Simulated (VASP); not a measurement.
# MgPd (Pm-3m) in VASP: a series of runs

MgPd is run at these levels: r2SCAN; tasks: single point.

All numbers are computed with VASP 6.6.1; they aren't measurements. Logs are shortened: lines on timing, memory, paths and dates and some standing lists are left out, and cuts for length are marked.

## Step 1: The cell of the first run

Symmetry: Pm-3m, No. 221, cubic system. Conventional cell: a = 3.089 Å, b = 3.089 Å, c = 3.089 Å, α = 90.00°, β = 90.00°, γ = 90.00°. Within 3.5 Å of Mg (site symmetry m-3m) lie 8 Pd at 2.68 Å and 6 Mg at 3.09 Å. Within 3.5 Å of Pd (site symmetry m-3m) lie 8 Mg at 2.68 Å and 6 Pd at 3.09 Å.

## Step 2: Single point, r2SCAN (14.74 Å³/atom)

The input, POSCAR:

```
MgPd
1.0
    3.0889119767      0.0000000000      0.0000000000
    0.0000000000      3.0889119767      0.0000000000
    0.0000000000      0.0000000000      3.0889119767
Mg Pd
1 1
Direct
    0.0000000000      0.0000000000      0.0000000000
    0.5000000000      0.5000000000      0.5000000000
```

The input, INCAR.step1:

```
ALGO = Normal
EDIFF = 1E-4
ENCUT = 520
GGA = PE
ISMEAR = 0
LASPH = True
LCHARG = False
LREAL = False
LWAVE = True
NBANDS = 13
NELM = 100
PREC = Accurate
SIGMA = 0.1
```

The input, INCAR.step2:

```
ALGO = Normal
EDIFF = 1E-7
ENCUT = 520
ISIF = 2
ISMEAR = 0
ISTART = 1
LASPH = True
LCHARG = False
LMIXTAU = True
LREAL = False
LWAVE = False
METAGGA = R2SCAN
NBANDS = 13
NELM = 100
PREC = Accurate
SIGMA = 0.1
```

The input, KPOINTS:

```
k-points
0
Gamma
  14 14 14
```

Potentials or basis: VASP PAW PBE potentials, release 64 (Mg, Pd).

The run is started by

```sh
$ cat potpaw_PBE.64/Mg/POTCAR potpaw_PBE.64/Pd/POTCAR > POTCAR
$ cp INCAR.step1 INCAR
$ mpirun -np 1 vasp_std > vasp.out
$ cp INCAR.step2 INCAR
$ mpirun -np 1 vasp_std > vasp.out
```

OUTCAR:

```text
EDIFF = 1E-7
   ENCUT = 520
   ISIF = 2
   ISMEAR = 0
   ISTART = 1
   LASPH = True
   LREAL = False
   METAGGA = R2SCAN
   NELM = 100
   PREC = Accurate

 ion  position               nearest neighbor table
   1  0.000  0.000  0.000-   2 2.68   2 2.68   2 2.68   2 2.68   2 2.68   2 2.68   2 2.68   2 2.68

   2  0.500  0.500  0.500-   1 2.68   1 2.68   1 2.68   1 2.68   1 2.68   1 2.68   1 2.68   1 2.68

  LATTYP: Found a simple cubic cell.
 ALAT       =     3.0889119767

  Lattice vectors:

 A1 = (   3.0889119767,   0.0000000000,   0.0000000000)
 A2 = (   0.0000000000,   3.0889119767,   0.0000000000)
 A3 = (   0.0000000000,   0.0000000000,   3.0889119767)

Analysis of symmetry for initial positions (statically):
=====================================================================
 Subroutine PRICEL returns:
 Original cell was already a primitive cell.

 Routine SETGRP: Setting up the symmetry group for a
 simple cubic supercell.

 Subroutine GETGRP returns: Found 48 space group operations
 (whereof 48 operations were pure point group operations)
 out of a pool of 48 trial point group operations.

The static configuration has the point symmetry O_h .

Analysis of symmetry for dynamics (positions and initial velocities):
=====================================================================
 Subroutine PRICEL returns:
 Original cell was already a primitive cell.

 Routine SETGRP: Setting up the symmetry group for a
 simple cubic supercell.

 Subroutine GETGRP returns: Found 48 space group operations
 (whereof 48 operations were pure point group operations)
 out of a pool of 48 trial point group operations.

The dynamic configuration has the point symmetry O_h .

 Subroutine INISYM returns: Found 48 space group operations
 (whereof 48 operations are pure point group operations),
 and found     1 'primitive' translations

----------------------------------------------------------------------------------------

                                     Primitive cell

  volume of cell :      29.4725

  direct lattice vectors                    reciprocal lattice vectors
     3.088911977  0.000000000  0.000000000     0.323738587  0.000000000  0.000000000
     0.000000000  3.088911977  0.000000000     0.000000000  0.323738587  0.000000000
     0.000000000  0.000000000  3.088911977     0.000000000  0.000000000  0.323738587

  length of vectors
     3.088911977  3.088911977  3.088911977     0.323738587  0.323738587  0.323738587

  position of ions in fractional coordinates (direct lattice)
     0.000000000  0.000000000  0.000000000
     0.500000000  0.500000000  0.500000000

  ion indices of the primitive-cell ions
   primitive index   ion index
                 1           1
                 2           2

----------------------------------------------------------------------------------------

 KPOINTS: k-points

Automatic generation of k-mesh.
 Grid dimensions read from file:
 generate k-points for:   14   14   14

 Generating k-lattice:

  Cartesian coordinates                     Fractional coordinates (reciprocal lattice)
     0.023124185  0.000000000  0.000000000     0.071428571  0.000000000  0.000000000
     0.000000000  0.023124185  0.000000000     0.000000000  0.071428571  0.000000000
     0.000000000  0.000000000  0.023124185     0.000000000  0.000000000  0.071428571

  Length of vectors
     0.023124185  0.023124185  0.023124185

  Shift w.r.t. Gamma in fractional coordinates (k-lattice)
     0.000000000  0.000000000  0.000000000

 Subroutine IBZKPT returns following result:
 ===========================================

 Found    120 irreducible k-points:

 Following reciprocal coordinates:
            Coordinates               Weight
  0.000000  0.000000  0.000000      1.000000
  0.071429  0.000000  0.000000      6.000000
  0.142857  0.000000  0.000000      6.000000
  0.214286  0.000000  0.000000      6.000000
  0.285714  0.000000  0.000000      6.000000
  0.357143  0.000000  0.000000      6.000000
[... 16 lines left out ...]
  0.285714  0.214286  0.000000     24.000000
  0.357143  0.214286  0.000000     24.000000
 [... further k-points ...]
   k-points           NKPTS =    120   k-points in BZ     NKDIM =    120   number of bands    NBANDS=     13
   number of dos      NEDOS =    301   number of ions     NIONS =      2
   total plane-waves  NPLWV =  13824
   dimension x,y,z NGX =    24 NGY =   24 NGZ =   24
   dimension x,y,z NGXF=    48 NGYF=   48 NGZF=   48
   ions per type =               1   1
   NGX,Y,Z   is equivalent  to a cutoff of  12.92, 12.92, 12.92 a.u.
   NGXF,Y,Z  is equivalent  to a cutoff of  25.83, 25.83, 25.83 a.u.
 SYSTEM =  unknown system
   PREC   = accura    normal or accurate (medium, high low for compatibility)
   ISTART =      1    job   : 0-new  1-cont  2-samecut
   ICHARG =      0    charge: 1-file 2-atom 10-const
   ISPIN  =      1    spin polarized calculation?
   LNONCOLLINEAR =      F non collinear calculations
   LSORBIT =      F    spin-orbit coupling
   LASPH  =      T    aspherical Exc in radial PAW
   ENCUT  =  520.0 eV  38.22 Ry    6.18 a.u.   5.74  5.74  5.74*2*pi/ulx,y,z
   NELM   =    100;   NELMIN=  2; NELMDL=  0     # of ELM steps
   EDIFF  = 0.1E-06   stopping-criterion for ELM
   LREAL  =      F    real-space projection
   EDIFFG = 0.1E-05   stopping-criterion for IOM
   NSW    =      0    number of steps for IOM
   IBRION =     -1    ionic relax: 0-MD 1-quasi-New 2-CG
   NFREE  =      0    steps in history (QN), initial steepest desc. (CG)
   ISIF   =      2    stress and relaxation
   ISYM   =      2    0-nonsym 1-usesym 2-fastsym
   POTIM  = 0.5000    time-step for ionic-motion
   TEBEG  =    0.0;   TEEND  =   0.0 temperature during run
   PSTRESS=    0.0 pullay stress
   NELECT =      12.0000    total number of electrons
   NUPDOWN=      -1.0000    fix difference up-down
   EMIN   =  10.00;   EMAX   =-10.00  energy-range for DOS
   EFERMI =   0.00;   METHOD = LEGACY
   ISMEAR =     0;   SIGMA  =   0.10  broadening in eV -4-tet -1-fermi 0-gaus
   EFERMI_NEDOS =   21; number of points for ismear=-14 and -15
   IALGO  =     38    algorithm
   IMIX   =      4    mixing-type and parameters
     AMIX     =   0.40;   BMIX     =  1.00
     AMIX_MAG =   1.60;   BMIX_MAG =  1.00
  volume/ion in A,a.u.               =      14.74        99.45
  Fermi-wavevector in a.u.,A,eV,Ry     =   1.213379  2.292953 20.031694  1.472288
  Thomas-Fermi vector in A             =   2.348833
   LORBIT       =      0    0 simple, 1 ext, 2 COOP (PROOUT), +10 PAW based schemes
   METAGGA = R2SCAN    functional components
   LHFCALC =     F    Hartree Fock is set to
   AEXX    =    0.0000 exact exchange contribution
   IVDW    =     0    specifies the selected vdW correction
   LEPSILON=     F    determine dielectric tensor
   LRPA    =     F    only Hartree local field effects (RPA)
 non-spin polarized calculation
 Gauss-broadening in eV      SIGMA  =   0.10
  energy-cutoff  :      520.00
  volume of cell :       29.47
 maximum number of plane-waves:       840
 NGX is ok and might be reduce to    24
   NGX = 11   NGY = 11   NGZ = 11

 number of electron      12.0000002 magnetization

 Free energy of the ion-electron system (eV)
  ---------------------------------------------------
  ext. energy  EPLUGINS =         0.00000000
  ---------------------------------------------------
  free energy    TOTEN  =       -28.52852218 eV

  energy without entropy =      -28.52647246  energy(sigma->0) =      -28.52749732

 E-fermi :   7.5133     XC(G=0): -12.4421

 val. band max:        7.4497876491   @ k =   0.5000   0.2857   0.2143
 cond. band min:       7.5257569919   @ k =   0.5000   0.3571   0.1429
 fundamental gap:      0.0759693428
 Fermi energy:         7.5132983683

 k-point     1 :       0.0000    0.0000    0.0000
  band No.  band energies     occupation
      1      -0.9389      2.00000
      2       2.8270      2.00000
      3       2.8270      2.00000
      4       5.1286      2.00000
      5       5.1286      2.00000
      6       5.1286      2.00000
      7      15.3329      0.00000
      8      15.3329      0.00000
      9      15.3329      0.00000
     10      18.0609      0.00000
     11      18.0609      0.00000
     12      24.2349      0.00000
     13      28.3716      0.00000

 k-point     2 :       0.0714    0.0000    0.0000
  band No.  band energies     occupation
      1      -0.8451      2.00000
      2       2.8473      2.00000
      3       2.8691      2.00000
      4       5.0787      2.00000
      5       5.0787      2.00000
      6       5.1341      2.00000
      7      14.4761      0.00000
      8      15.4614      0.00000
      9      15.4614      0.00000
     10      17.9810      0.00000
     11      18.7811      0.00000
     12      24.5384      0.00000
     13      27.9658      0.00000

 k-point     3 :       0.1429    0.0000    0.0000
  band No.  band energies     occupation
      1      -0.5690      2.00000
      2       2.9048      2.00000
      3       2.9892      2.00000
      4       4.9431      2.00000
      5       4.9431      2.00000
      6       5.1497      2.00000
      7      12.9411      0.00000
      8      15.8301      0.00000
      9      15.8301      0.00000
     10      17.7562      0.00000
     11      19.8788      0.00000
     12      25.4719      0.00000
     13      27.0078      0.00000

 k-point     4 :       0.2143    0.0000    0.0000
  band No.  band energies     occupation
      1      -0.1286      2.00000
      2       2.9899      2.00000
      3       3.1682      2.00000
      4       4.7568      2.00000
      5       4.7568      2.00000
      6       5.1723      2.00000
      7      11.3468      0.00000
      8      16.3947      0.00000
      9      16.3947      0.00000
     10      17.4292      0.00000
     11      20.7656      0.00000
     12      25.8441      0.00000
     13      25.8441      0.00000

 k-point     5 :       0.2857    0.0000    0.0000
  band No.  band energies     occupation
      1       0.4399      2.00000
      2       3.0872      2.00000
      3       3.3753      2.00000
      4       4.5619      2.00000
      5       4.5619      2.00000
      6       5.1975      2.00000
      7       9.8489      0.00000
      8      17.0649      0.00000
      9      17.0941      0.00000
     10      17.0941      0.00000
     11      21.4595      0.00000
     12      24.6586      0.00000
     13      24.6586      0.00000
[... 257 lines left out ...]
 k-point    22 :       0.2143    0.2143    0.0000
  band No.  band energies     occupation
      1       0.6345      2.00000
      2       3.1648      2.00000
      3       3.4990      2.00000
      4       4.3849      2.00000
      5       4.7805      2.00000
      6       4.8259      2.00000
      7      11.4855      0.00000
      8      12.9611      0.00000
      9      17.5237      0.00000
     10      18.1573      0.00000
     11      22.7029      0.00000
     12      23.3092      0.00000
     13      26.2426      0.00000

 k-point    23 :       0.2857    0.2143    0.0000
  band No.  band energies     occupation
      1       1.1505      2.00000
      2       3.1900      2.00000
      3       3.6952      2.00000
      4       4.3413      2.00000
      5       4.6068      2.00000
      6       4.8321      2.00000
      7      10.3486      0.00000
      8      13.1509      0.00000
      9      17.7017      0.00000
     10      18.2767      0.00000
     11      21.9035      0.00000
     12      24.2012      0.00000
     13      24.9914      0.00000

 k-point    24 :       0.3571    0.2143    0.0000
  band No.  band energies     occupation
      1       1.7035      2.00000
      2       3.1300      2.00000
      3       3.7338      2.00000
      4       4.4421      2.00000
      5       4.6457      2.00000
      6       4.8548      2.00000
      7       9.0173      0.00000
      8      13.7530      0.00000
      9      17.0168      0.00000
     10      19.1142      0.00000
     11      21.3432      0.00000
     12      23.8302      0.00000
     13      24.4670      0.00000

 [... further k-points ...]

------------------------ aborting loop because EDIFF is reached ----------------------------------------

  FORCE on cell =-STRESS in cart. coord.  units (eV):
  Direction    XX          YY          ZZ          XY          YZ          ZX
  --------------------------------------------------------------------------------------
  -------------------------------------------------------------------------------------
  Total        1.3267184      1.3267184      1.3267184     -0.0000000     -0.0000000     -0.0000000
  in kB       72.1228286     72.1228286     72.1228286     -0.0000000     -0.0000000     -0.0000000
  external PRESSURE =      72.1228286 kB  Pullay stress =       0.0000000 kB

 VOLUME and BASIS-vectors are now :
 -----------------------------------------------------------------------------
  energy-cutoff  :      520.00
  volume of cell :       29.47
      direct lattice vectors                 reciprocal lattice vectors
     3.088911977  0.000000000  0.000000000     0.323738587  0.000000000  0.000000000
     0.000000000  3.088911977  0.000000000     0.000000000  0.323738587  0.000000000
     0.000000000  0.000000000  3.088911977     0.000000000  0.000000000  0.323738587

 POSITION                                       TOTAL-FORCE (eV/Angst)
 -----------------------------------------------------------------------------------
      0.00000      0.00000      0.00000         0.000000      0.000000      0.000000
      1.54446      1.54446      1.54446         0.000000      0.000000      0.000000
 -----------------------------------------------------------------------------------
    total drift:                                0.000000     -0.000000     -0.000000

  FREE ENERGIE OF THE ION-ELECTRON SYSTEM (eV)
  ---------------------------------------------------
  free  energy   TOTEN  =       -28.5285221818 eV

  energy  without entropy=      -28.5264724632  energy(sigma->0) =      -28.52749732
```

Wall time 2 min (1 thread of Intel Xeon 8259CL, shared host); peak memory 0.19 GiB.

What came out:

```yaml
Free_energy: -28.5285 eV
Pressure: 7.2 GPa
Band_gap_on_the_k_mesh: zero (bands 6 and 7 overlap by 4.00 eV)
```

Levels at points of the mesh, in eV from the Fermi level:
```tsv
k point	band 2	band 3	band 4	band 5	band 6	band 7	band 8	band 9	band 10	band 11
(0.00, 0.00, 0.00)	-4.69	-4.69	-2.38	-2.38	-2.38	7.82	7.82	7.82	10.55	10.55
(0.50, 0.00, 0.00)	-4.25	-3.75	-3.27	-3.27	-2.27	-0.28	8.92	11.31	11.31	14.80
(0.50, 0.50, 0.00)	-4.28	-3.14	-3.14	-1.52	-0.43	-0.43	3.02	6.06	14.90	15.24
(0.50, 0.50, 0.50)	-4.89	-4.89	-1.47	-1.47	3.57	3.57	3.57	7.70	7.88	7.88
```

Caveat: the cell stands under pressure; the PAW data sets were made with another functional, which shifts forces and pressure a little.

## Step 3: Single point, r2SCAN (16.15 Å³/atom)

This run uses another cell than the first one, of 16.15 Å³/atom.

The input, POSCAR:

```
MgPd
1.0
    3.1845053997      0.0000000000      0.0000000000
    0.0000000000      3.1845053997      0.0000000000
    0.0000000000      0.0000000000      3.1845053997
Mg Pd
1 1
Direct
    0.0000000000      0.0000000000      0.0000000000
    0.5000000000      0.5000000000      0.5000000000
```

The input, INCAR.step1:

```
PREC = Accurate
ENCUT = 520
ISMEAR = 0
SIGMA = 0.1
LREAL = False
LASPH = True
NELM = 100
NBANDS = 13
GGA = PE
ALGO = Normal
EDIFF = 1E-4
LWAVE = True
LCHARG = False
```

The input, INCAR.step2:

```
PREC = Accurate
ENCUT = 520
EDIFF = 1E-6
ISMEAR = 0
SIGMA = 0.1
LREAL = False
LASPH = True
NELM = 100
ALGO = Normal
ISIF = 2
LWAVE = False
LCHARG = True
METAGGA = R2SCAN
LMIXTAU = True
LELF = True
LVHAR = True
NBANDS = 13
ISTART = 1
```

The input, KPOINTS:

```
regular mesh
0
Gamma
  14 14 14
```

Potentials or basis: VASP PAW PBE potentials, release 64 (Mg, Pd).

The run is started by

```sh
$ cat potpaw_PBE.64/Mg/POTCAR potpaw_PBE.64/Pd/POTCAR > POTCAR
$ cp INCAR.step1 INCAR
$ mpirun -np 1 vasp_std > vasp.out
$ cp INCAR.step2 INCAR
$ mpirun -np 1 vasp_std > vasp.out
```

Wall time 2.1 min (1 thread of Intel Xeon 8259CL, shared host); peak memory 0.19 GiB.

The run converged. Its results:

- Free energy: -28.5572 eV
- Pressure: -3.1 GPa
- Band gap on the k mesh: zero (bands 6 and 7 overlap by 3.88 eV)

Levels at points of the mesh, in eV from the Fermi level:
```
           k point  band 2  band 3  band 4  band 5  band 6  band 7  band 8  band 9  band 10  band 11
(0.00, 0.00, 0.00)   -4.13   -4.13   -2.16   -2.16   -2.16    7.42    7.42    7.42    10.11    10.11
(0.50, 0.00, 0.00)   -3.75   -3.48   -2.93   -2.93   -2.06   -0.32    8.88   10.86    10.86    13.79
(0.50, 0.50, 0.00)   -3.80   -2.81   -2.81   -1.41   -0.29   -0.29    2.74    5.45    14.08    14.73
(0.50, 0.50, 0.50)   -4.36   -4.36   -1.37   -1.37    3.56    3.56    3.56    7.04     7.30     7.30
```

Caveat: the cell stands under tension; the PAW data sets were made with another functional, which shifts forces and pressure a little.

## Step 4: Single point, r2SCAN (16.62 Å³/atom)

This run uses another cell than the first one, of 16.62 Å³/atom.

The input, POSCAR:

```
MgPd
1.0
    3.2151275225      0.0000000000      0.0000000000
    0.0000000000      3.2151275225      0.0000000000
    0.0000000000      0.0000000000      3.2151275225
Mg Pd
1 1
Direct
    0.0000000000      0.0000000000      0.0000000000
    0.5000000000      0.5000000000      0.5000000000
```

The input, INCAR.step1:

```
SYSTEM = MgPd
  PREC = Accurate
  ENCUT = 520
  ISMEAR = 0
  SIGMA = 0.1
  LREAL = .FALSE.
  LASPH = .TRUE.
  NELM = 60
  NBANDS = 13
  GGA = PE
  ALGO = Normal
  EDIFF = 1E-4
  LWAVE = .TRUE.
  LCHARG = .FALSE.
```

The input, INCAR.step2:

```
SYSTEM = MgPd
  PREC = Accurate
  ENCUT = 520
  EDIFF = 1E-6
  ISMEAR = 0
  SIGMA = 0.1
  LREAL = .FALSE.
  LASPH = .TRUE.
  NELM = 60
  ALGO = Normal
  ISIF = 2
  LWAVE = .FALSE.
  LCHARG = .FALSE.
  METAGGA = R2SCAN
  LMIXTAU = .TRUE.
  NBANDS = 13
  ISTART = 1
```

The input, KPOINTS:

```
Automatic mesh
0
G
  14 14 14
  0 0 0
```

The run is started by

```sh
$ cat potpaw_PBE.64/Mg/POTCAR potpaw_PBE.64/Pd/POTCAR > POTCAR
$ cp INCAR.step1 INCAR
$ mpirun -np 1 vasp_std > vasp.out
$ cp INCAR.step2 INCAR
$ mpirun -np 1 vasp_std > vasp.out
```

Run time: 2.2 min. Hardware: 1 thread of Intel Xeon 8259CL, shared host; peak memory 0.19 GiB.

It converged, with:

```yaml
Free_energy: -28.5317 eV
Pressure: -5.6 GPa
Band_gap_on_the_k_mesh: zero (bands 6 and 7 overlap by 3.89 eV)
```

Levels at points of the mesh, in eV from the Fermi level:
| k point | band 4 | band 5 | band 6 | band 7 | band 8 | band 9 |
| --- | --- | --- | --- | --- | --- | --- |
| (0.00, 0.00, 0.00) | -2.10 | -2.10 | -2.10 | 7.30 | 7.30 | 7.30 |
| (0.50, 0.00, 0.00) | -2.83 | -2.83 | -2.00 | -0.34 | 8.85 | 10.72 |
| (0.50, 0.50, 0.00) | -2.71 | -1.38 | -0.25 | -0.25 | 2.66 | 5.26 |
| (0.50, 0.50, 0.50) | -1.34 | -1.34 | 3.55 | 3.55 | 3.55 | 6.84 |

Caveat: the cell stands under tension; the PAW data sets were made with another functional, which shifts forces and pressure a little.

## Step 5: Summary

| cell | gap on the mesh (eV) | pressure (GPa) |
| --- | --- | --- |
| a = 3.089 Å, 2 atoms | none | 7.2 |
| a = 3.185 Å, 2 atoms | none | -3.1 |
| a = 3.215 Å, 2 atoms | none | -5.6 |

Alike in all rows: task single point; level r2SCAN; potentials or basis VASP PAW PBE potentials, release 64 (Mg, Pd); no spin polarisation; k mesh 14 × 14 × 14; cutoff (eV) 520; smearing gaussian 0.1 eV.

Caveats: the PAW data sets were made with another functional, which shifts forces and pressure a little; the cell stands under tension (at least some runs); the cell stands under pressure (at least some runs).

Absolute energies hang on the potentials; compare differences alone.

The gap in the log of VASP goes by the Fermi energy; the results here count the filled bands.